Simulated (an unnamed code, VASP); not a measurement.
# MoSe2 in two plane-wave programs

Wanted: the spread between two codes on one cell, functional and k mesh. The structure shown comes from an earlier run, which isn't shown and may have moved the atoms alone.

Program: the unnamed code. Level of theory: plane waves, with VASP 6.6.1 beside it; LDA. Results are calculated unless marked as measured.

### Step 1. The starting structure

Symmetry: P6_3/mmc, No. 194, hexagonal system. The conventional cell has a = 3.238 Å, b = 3.238 Å, c = 13.644 Å, α = 90.00°, β = 90.00°, γ = 120.00°. Nearest to Mo lie 6 Se at 2.52 Å. Nearest to Se lie 3 Mo at 2.52 Å. Farther neighbours and most contacts between anions are not listed.

### Step 2. The unnamed code: elastic constants, LDA, pair 1

The unnamed code runs on its default PAW (the set named soft_2) files.

Elastic constants are differences of stresses under small strains, so they test the stress and the mesh.

File input.yaml:

```yaml
crystal:
  lattice:
    - [3.2375231652, 0.0, 0.0]
    - [-1.6187615826, 2.8037773064, 0.0]
    - [0.0, 0.0, 13.6435332692]
  atoms:
    - { symbol: Mo, position: [0.3333333333, 0.6666666667, 0.25] }
    - { symbol: Mo, position: [0.6666666667, 0.3333333333, 0.75] }
    - { symbol: Se, position: [0.3333333333, 0.6666666667, 0.6266243361] }
    - { symbol: Se, position: [0.6666666667, 0.3333333333, 0.1266243361] }
    - { symbol: Se, position: [0.3333333333, 0.6666666667, 0.8733756639] }
    - { symbol: Se, position: [0.6666666667, 0.3333333333, 0.3733756639] }
kpoints:
  mp_grid: { grid: [2, 2, 2] }
hamiltonian:
  xc: lda
scf:
  occupations: { method: gaussian, width: 0.02 }
output:
  forces: true
  stress: true
  eigenvalues: true
elastic:
  mode: relaxed_ion
  stencil: two_point
```

Started as:

```console
> dft run input.yaml --threads 8 --pin off --max-ram 16384MiB --backend cpu --events-out ev --progress --plain --runs-dir out
```

Numbers of over 12 decimals in the logs are rounded to 6 here.

The program printed:

```text
Engine: dft, aarch64-unknown-linux-gnu
Pseudopotentials: kind: paw
Pseudopotential: Mo, paw, valence charge 14, recommended cutoff 420 eV (normal), Mo.paw
Pseudopotential: Se, paw, valence charge 16, recommended cutoff 420 eV (normal), Se.paw
Functional definition: SPW92
  exchange = slater_x
  correlation = pw_c
Crystal: 6 atoms, lattice volume = 123.846 Å³
Basis set: ecut = 420 eV, 2457 PW (Γ)
Bands: 56, of which v1, the nominal top of the filled ones, is band 46 counted from 1 (45 counted from 0)
Symmetry: 24 space group operations
Space group: P63/mmc (ITA 194), of the structure as read, at distance tolerance 5.0e-5 Å
k-points: 4 of 8
Non-local potential: Mo, projectors of the file, l = 0: 3, l = 1: 2, l = 2: 2, l = 3: 1
Non-local potential: Se, projectors of the file, l = 0: 2, l = 1: 2, l = 2: 3, l = 3: 1
PAW form: soft (Blöchl's): semilocal exchange-correlation on the pseudo side does not see the compensation charge
PAW frozen core: Mo, regenerated for the run's functional, and the local potential with it (the file was generated under x = pbe(κ = 0.804, μ = 0.219515), c = pbe(β = 0.066725))
PAW frozen core: Se, regenerated for the run's functional, and the local potential with it (the file was generated under x = pbe(κ = 0.804, μ = 0.219515), c = pbe(β = 0.066725))
PAW one-centre angular grid: Mo, 590 points (default); XC on 64 Gauss nodes
PAW one-centre angular grid: Se, 590 points (default); XC on 64 Gauss nodes
Initial density: superposition of atomic densities (neutral atoms: chi_scale 0, normalization atom), corrected by the library's trained network
Initial wavefunctions: pseudopotential atomic-orbital guess
Functional: x = slater, c = lda
SCF iter   1: F=—  HF=-31221.398964 eV  |F-HF|=—  |Δ(HF+E_count)|=         —  Δρ=1.58e-2  dr2=1.90e-1  ethr=1.77e-3  ⟨swp⟩=6.2  Hψ=791  notcnv=0
preconditioner: auto → Resta (q_TF=auto, 2.596 Å⁻¹)  ε∞=6.4  [insulator: Δε(μ)=2.039 eV  Ē_g=8.607 eV  σ=0.020 eV  W_gap=1.00  n_scr=40 (ndim 8)  ℏωp=20.0 eV  f_vac=0.098  D(μ)=0.00/eV (n_scr^D=0)  ε∞_Penn≈6.4]
SCF iter   2: F=—  HF=-31221.345184 eV  |F-HF|=—  |Δ(HF+E_count)|=   5.38e-2  Δρ=8.13e-3  dr2=5.45e-2  ethr=2.06e-4  ⟨swp⟩=2.0  Hψ=297  notcnv=0  defer=8
SCF iter   3: F=—  HF=-31221.326435 eV  |F-HF|=—  |Δ(HF+E_count)|=   1.87e-2  Δρ=1.05e-3  dr2=2.63e-3  ethr=5.92e-5  ⟨swp⟩=2.2  Hψ=345  notcnv=0  defer=8
SCF iter   4: F=—  HF=-31221.326300 eV  |F-HF|=—  |Δ(HF+E_count)|=   1.35e-4  Δρ=8.99e-4  dr2=2.12e-3  ethr=2.86e-6  ⟨swp⟩=2.0  Hψ=407  notcnv=0  defer=8
SCF iter   5: F=—  HF=-31221.325917 eV  |F-HF|=—  |Δ(HF+E_count)|=   3.83e-4  Δρ=2.31e-4  dr2=1.45e-4  ethr=2.31e-6  ⟨swp⟩=2.5  Hψ=337  notcnv=0  defer=8
SCF iter   6: F=—  HF=-31221.325913 eV  |F-HF|=—  |Δ(HF+E_count)|=   4.25e-6  Δρ=6.33e-5  dr2=6.88e-6  ethr=1.58e-7  ⟨swp⟩=2.8  Hψ=390  notcnv=0  defer=8
SCF iter   7: F=—  HF=-31221.325920 eV  |F-HF|=—  |Δ(HF+E_count)|=   7.02e-6  Δρ=2.89e-5  dr2=1.31e-6  ethr=7.48e-9  ⟨swp⟩=2.0  Hψ=392  notcnv=0  defer=8
SCF iter   8: F=—  HF=-31221.325920 eV  |F-HF|=—  |Δ(HF+E_count)|=   2.66e-7  Δρ=7.42e-6  dr2=5.52e-8  ethr=1.42e-9  ⟨swp⟩=2.0  Hψ=279  notcnv=0  defer=8
SCF iter   9: F=—  HF=-31221.325920 eV  |F-HF|=—  |Δ(HF+E_count)|=   1.94e-8  Δρ=1.38e-6  dr2=3.00e-9  ethr=6.00e-11  ⟨swp⟩=2.0  Hψ=392  notcnv=0  defer=8
SCF iter  10: F=—  HF=-31221.325920 eV  |F-HF|=—  |Δ(HF+E_count)|=   1.14e-9  Δρ=2.74e-7  dr2=1.20e-10  ethr=3.26e-12  ⟨swp⟩=3.0  Hψ=405  notcnv=0  defer=8
[...]
SCF 1 converged in 13 iterations: F = -31221.325920 eV  dr2 = 5.75e-14
  greatest PAW one-centre occupation: 1.000 electrons in one spin orbital (limit 2), on the Se atom at site 5 (counted from 0), in its partial waves of l = 2
relax step   1: F+E_penalty+E_count = -31221.32592039 eV  Δ(F+E_penalty+E_count) = +0.000e0 eV  max|allowed force component| = 1.436e-3 eV/Å  Δτ_max = 0.0000 Å  (13 SCF iters, accepted)
Initial density: handed on by an earlier stage of this run
Initial wavefunctions: pseudopotential atomic-orbital guess (no wavefunctions were taken with the density)
[...]
SCF iter   3: F=—  HF=-31221.325897 eV  |F-HF|=—  |Δ(HF+E_count)|=   2.51e-9  Δρ=1.69e-6  dr2=2.85e-9  ethr=1.19e-11  ⟨swp⟩=2.8  Hψ=579  notcnv=0  defer=12
SCF iter   4: F=—  HF=-31221.325897 eV  |F-HF|=—  |Δ(HF+E_count)|=  5.78e-10  Δρ=2.70e-7  dr2=1.18e-10  ethr=3.09e-12  ⟨swp⟩=2.3  Hψ=484  notcnv=0  defer=12
SCF iter   5: F=—  HF=-31221.325897 eV  |F-HF|=—  |Δ(HF+E_count)|=  2.18e-11  Δρ=6.89e-8  dr2=9.84e-12  ethr=1.28e-13 (applied; sched 1.00e-12)  ⟨swp⟩=2.0  Hψ=558  notcnv=0  defer=12
SCF iter   6: F=—  HF=-31221.325897 eV  |F-HF|=—  |Δ(HF+E_count)|=  7.28e-12  Δρ=2.76e-8  dr2=2.19e-12  ethr=1.07e-14 (applied; sched 1.00e-12)  ⟨swp⟩=2.0  Hψ=588  notcnv=0  defer=12
SCF iter   7: F=—  HF=-31221.325897 eV  |F-HF|=—  |Δ(HF+E_count)|=  7.28e-12  Δρ=1.03e-8  dr2=3.06e-13  ethr=2.39e-15 (applied; sched 1.00e-12)  ⟨swp⟩=2.0  Hψ=408  notcnv=0  defer=12
SCF iter   8: F=—  HF=-31221.325897 eV  |F-HF|=—  |Δ(HF+E_count)|=    0.00e0  Δρ=8.26e-9  dr2=2.03e-13  ethr=1.00e-12  ⟨swp⟩=4.0  Hψ=1164  notcnv=0
SCF iter   9: F=-31221.325897 eV  HF=-31221.325897 eV  |F-HF|=0.00e0  |Δ(HF+E_count)|=  7.28e-12  Δρ=1.98e-9  dr2=5.58e-15  ethr=1.00e-12  ⟨swp⟩=3.0  Hψ=1236  notcnv=0
SCF 29 converged in 9 iterations: F = -31221.325897 eV  dr2 = 5.58e-15
relax step   4: F+E_penalty+E_count = -31221.32589747 eV  Δ(F+E_penalty+E_count) = -6.068e-9 eV  max|allowed force component| = 1.319e-5 eV/Å  Δτ_max = 0.0001 Å  (9 SCF iters, accepted)
iter 1 solved again at ethr=1.00e-12 eV; its pass at ethr=3.10e-3 eV (dr2=7.52e-14 eV) is discarded
SCF iter   1: F=—  HF=-31221.325897 eV  |F-HF|=—  |Δ(HF+E_count)|=         —  Δρ=1.99e-9  dr2=5.01e-15  ethr=1.00e-12  ⟨swp⟩=1.5  Hψ=1046  notcnv=0
SCF iter   2: F=-31221.325897 eV  HF=-31221.325897 eV  |F-HF|=7.28e-12  |Δ(HF+E_count)|=  7.28e-12  Δρ=1.30e-9  dr2=2.05e-15  ethr=1.00e-12  ⟨swp⟩=5.0  Hψ=1369  notcnv=0
SCF 30 converged in 2 iterations: F = -31221.325897 eV  dr2 = 2.05e-15
SCF converged after 10 iterations
Free energy (F): -31221.325921 eV
Harris-Foulkes:  -31221.325921 eV  (|F-HF|=3.64e-12)
Internal energy: -31221.325921 eV  (E = F + TS)
E sigma→0 (E₀):  -31221.325921 eV
Fermi energy:    12.442073 eV
--- Per-component energies (eV) ---
  E_band       = -1691.943511
  E_kinetic    = 1369.883092
  E_local      = -12702.224520  (includes V_loc(G=0)·N_el)
  E_nonlocal   = -2060.341711
  E_hartree    = 5999.227081
  E_xc         = -782.640584
  E_vxc        = -855.788875  (∫ρ·V_xc dr)
  E_paw        = -13487.543791  (= ΣΔE_a)
  E_vpaw       = 558.076738  (= ΣTr[D̂ρ^β])
  E_aug_tail   = -0.002398  (compensation charges beyond the density's cutoff)
  E_ewald      = -9567.498172
  E_core_change = 9.815082  (= ΣΔE_core)
  E_smearing   = -0.000000  (= −TS)
  E_closure    = -0.000000  (closes the sum)
  Σ components = -31221.325921   (vs F -31221.325921, Δ=0.00e0)
--- Forces (eV/Å), atoms counted from 1 ---
  atom   1  Mo     0.00000000     0.00000000     0.00000000
  atom   2  Mo     0.00000000    -0.00000000    -0.00000000
  atom   3  Se    -0.00000000     0.00000000     0.00000019
  atom   4  Se    -0.00000000    -0.00000000     0.00000019
  atom   5  Se    -0.00000000     0.00000000    -0.00000019
  atom   6  Se    -0.00000000    -0.00000000    -0.00000019
  max |Σ_I F_I| component: 1.39e-17 eV/Å
--- Stress (GPa, compression-positive) ---
        0.003797       0.000000       0.000000
        0.000000       0.003797      -0.000000
        0.000000      -0.000000       0.019411
  P = ⅓ Tr σ = 0.0090 GPa (0.090 kbar)
--- Band table (eV) ---
  k-point 0: bands = [... 42 lower, 10.4088, 10.4088, 10.5416, 11.5176, 14.4006, 14.4006, 14.4353, 14.4353, ... 6 higher]
  k-point 1: bands = [... 42 lower, 10.3982, 10.3982, 11.2819, 11.2819, 14.4119, 14.4119, 14.4119, 14.4119, ... 6 higher]
  k-point 2: bands = [... 42 lower, 10.5530, 10.5801, 10.7828, 10.9152, 13.3667, 13.3897, 13.6980, 13.9844, ... 6 higher]
  k-point 3: bands = [... 42 lower, 10.5703, 10.5703, 10.8487, 10.8487, 13.3774, 13.3774, 13.8470, 13.8470, ... 6 higher]
--- Elastic constants: 3 strain directions × 2 members + reference (group order 24) ---
  dense FFT box of the reference and of every strained cell: 24×24×96
  strains applied: 11, 33, 23; error gains: componentwise 1.00 (the most a stress slope's error grows in a printed constant), spectral 1.41 (1 for all six strains in a standard setting)
  reference relaxed by the batch: 3 steps; max|allowed force component| 1.44e-3 eV/Å at the deck's positions, 2.25e-7 at the last accepted step, 1.89e-7 by the solve of record
  largest displacement 8.5e-5 Å; the constants are those of the deck's cell at these positions:
  atoms:
    - { symbol: Mo, position: [0.333333, 0.666667, 0.25] }
    - { symbol: Mo, position: [0.666667, 0.333333, 0.75] }
    - { symbol: Se, position: [0.333333, 0.666667, 0.626631] }
    - { symbol: Se, position: [0.666667, 0.333333, 0.126631] }
    - { symbol: Se, position: [0.333333, 0.666667, 0.873369] }
    - { symbol: Se, position: [0.666667, 0.333333, 0.373369] }
  C = ∂σ_k/∂η_j (tension-positive GPa; Voigt order 11 22 33 23 13 12):
       185.424     38.831      3.309     -0.000      0.000     -0.000
        38.831    185.424      3.309     -0.000      0.000      0.000
         3.349      3.349     27.250     -0.000      0.000      0.000
         0.000     -0.000      0.000     11.783      0.000     -0.000
         0.000     -0.000     -0.000      0.000     11.783     -0.000
        -0.000      0.000     -0.000     -0.000      0.000     73.297
  reference stress σ⁰ (GPa):     -0.004     -0.004     -0.019      0.000     -0.000     -0.000
  C* (energy form; C + prestress term) asymmetry max|C*_kj − C*_jk| = 2.414e-2 GPa — a small one proves nothing (zero by symmetry where the batch's group is 432, −43m or m−3m); a large one is finite-difference/SCF noise where every solve meets its electron count
  moduli (Voigt/Reuss/Hill, GPa): K = 54.34/22.94/38.64   G = 42.88/19.95/31.42   E = 74.15   ν = 0.180
  mechanically stable: yes (min eigenvalue of sym C = 11.78 GPa)
  strain η (Voigt 11):  stress-route row diagonal C_11 = 185.42 GPa, energy-path curvature d²(F+E_count+ΔE)/dδ²/Ω₀ = 185.78 GPa
         δ    σ_11 (GPa)             F (eV)   n_scf  n_hpsi   n_pw
    -2.000e-3      -0.3789      -31221.3256383       2    2497   2474   relax 4 steps, max|allowed force component| 2.33e-6 eV/Å
     2.000e-3       0.3628      -31221.3256224       2    2553   2482   relax 3 steps, max|allowed force component| 1.69e-5 eV/Å
  strain η (Voigt 33):  stress-route row diagonal C_33 = 27.25 GPa, energy-path curvature d²(F+E_count+ΔE)/dδ²/Ω₀ = 27.26 GPa
         δ    σ_33 (GPa)             F (eV)   n_scf  n_hpsi   n_pw
    -2.000e-3      -0.0754      -31221.3258462       2    1720   2470   relax 3 steps, max|allowed force component| 1.48e-6 eV/Å
     2.000e-3       0.0336      -31221.3259098       2    1689   2482   relax 3 steps, max|allowed force component| 1.67e-6 eV/Å
  strain η (Voigt 23):  stress-route row diagonal C_44 = 11.78 GPa, energy-path curvature d²(F+E_count+ΔE)/dδ²/Ω₀ = 11.74 GPa
         δ    σ_23 (GPa)             F (eV)   n_scf  n_hpsi   n_pw
    -2.000e-3      -0.0236      -31221.3258975       2    2504   2476   relax 3 steps, max|allowed force component| 3.31e-5 eV/Å
     2.000e-3       0.0236      -31221.3258975       2    2535   2476   relax 4 steps, max|allowed force component| 1.32e-5 eV/Å
```

It took 9 s on 8 threads of Arm Neoverse V2, shared host; peak memory 0.48 GiB.

Reading the cycles: dr2 is the Hartree energy of the density residual (eV), the measure of convergence; HF is the Harris–Foulkes estimate of the energy, which meets the free energy F at convergence.

(Part 1 of 3 ends here.)

[Lines on the potential files, build, host, timing and source positions are cut from VASP's logs without a mark.]

[Logs are printed without paths, hosts, clocks, repeated set-up lines and the standing remarks that a program may print on its own settings, such as how far it seeks lower states.]

[Hosts, paths, dates, database ids (printed as entryN), source tags and the programs' standing remarks are cut or masked in the printed files.]

[VASP runs that did not converge can be left out without a line of their own.]
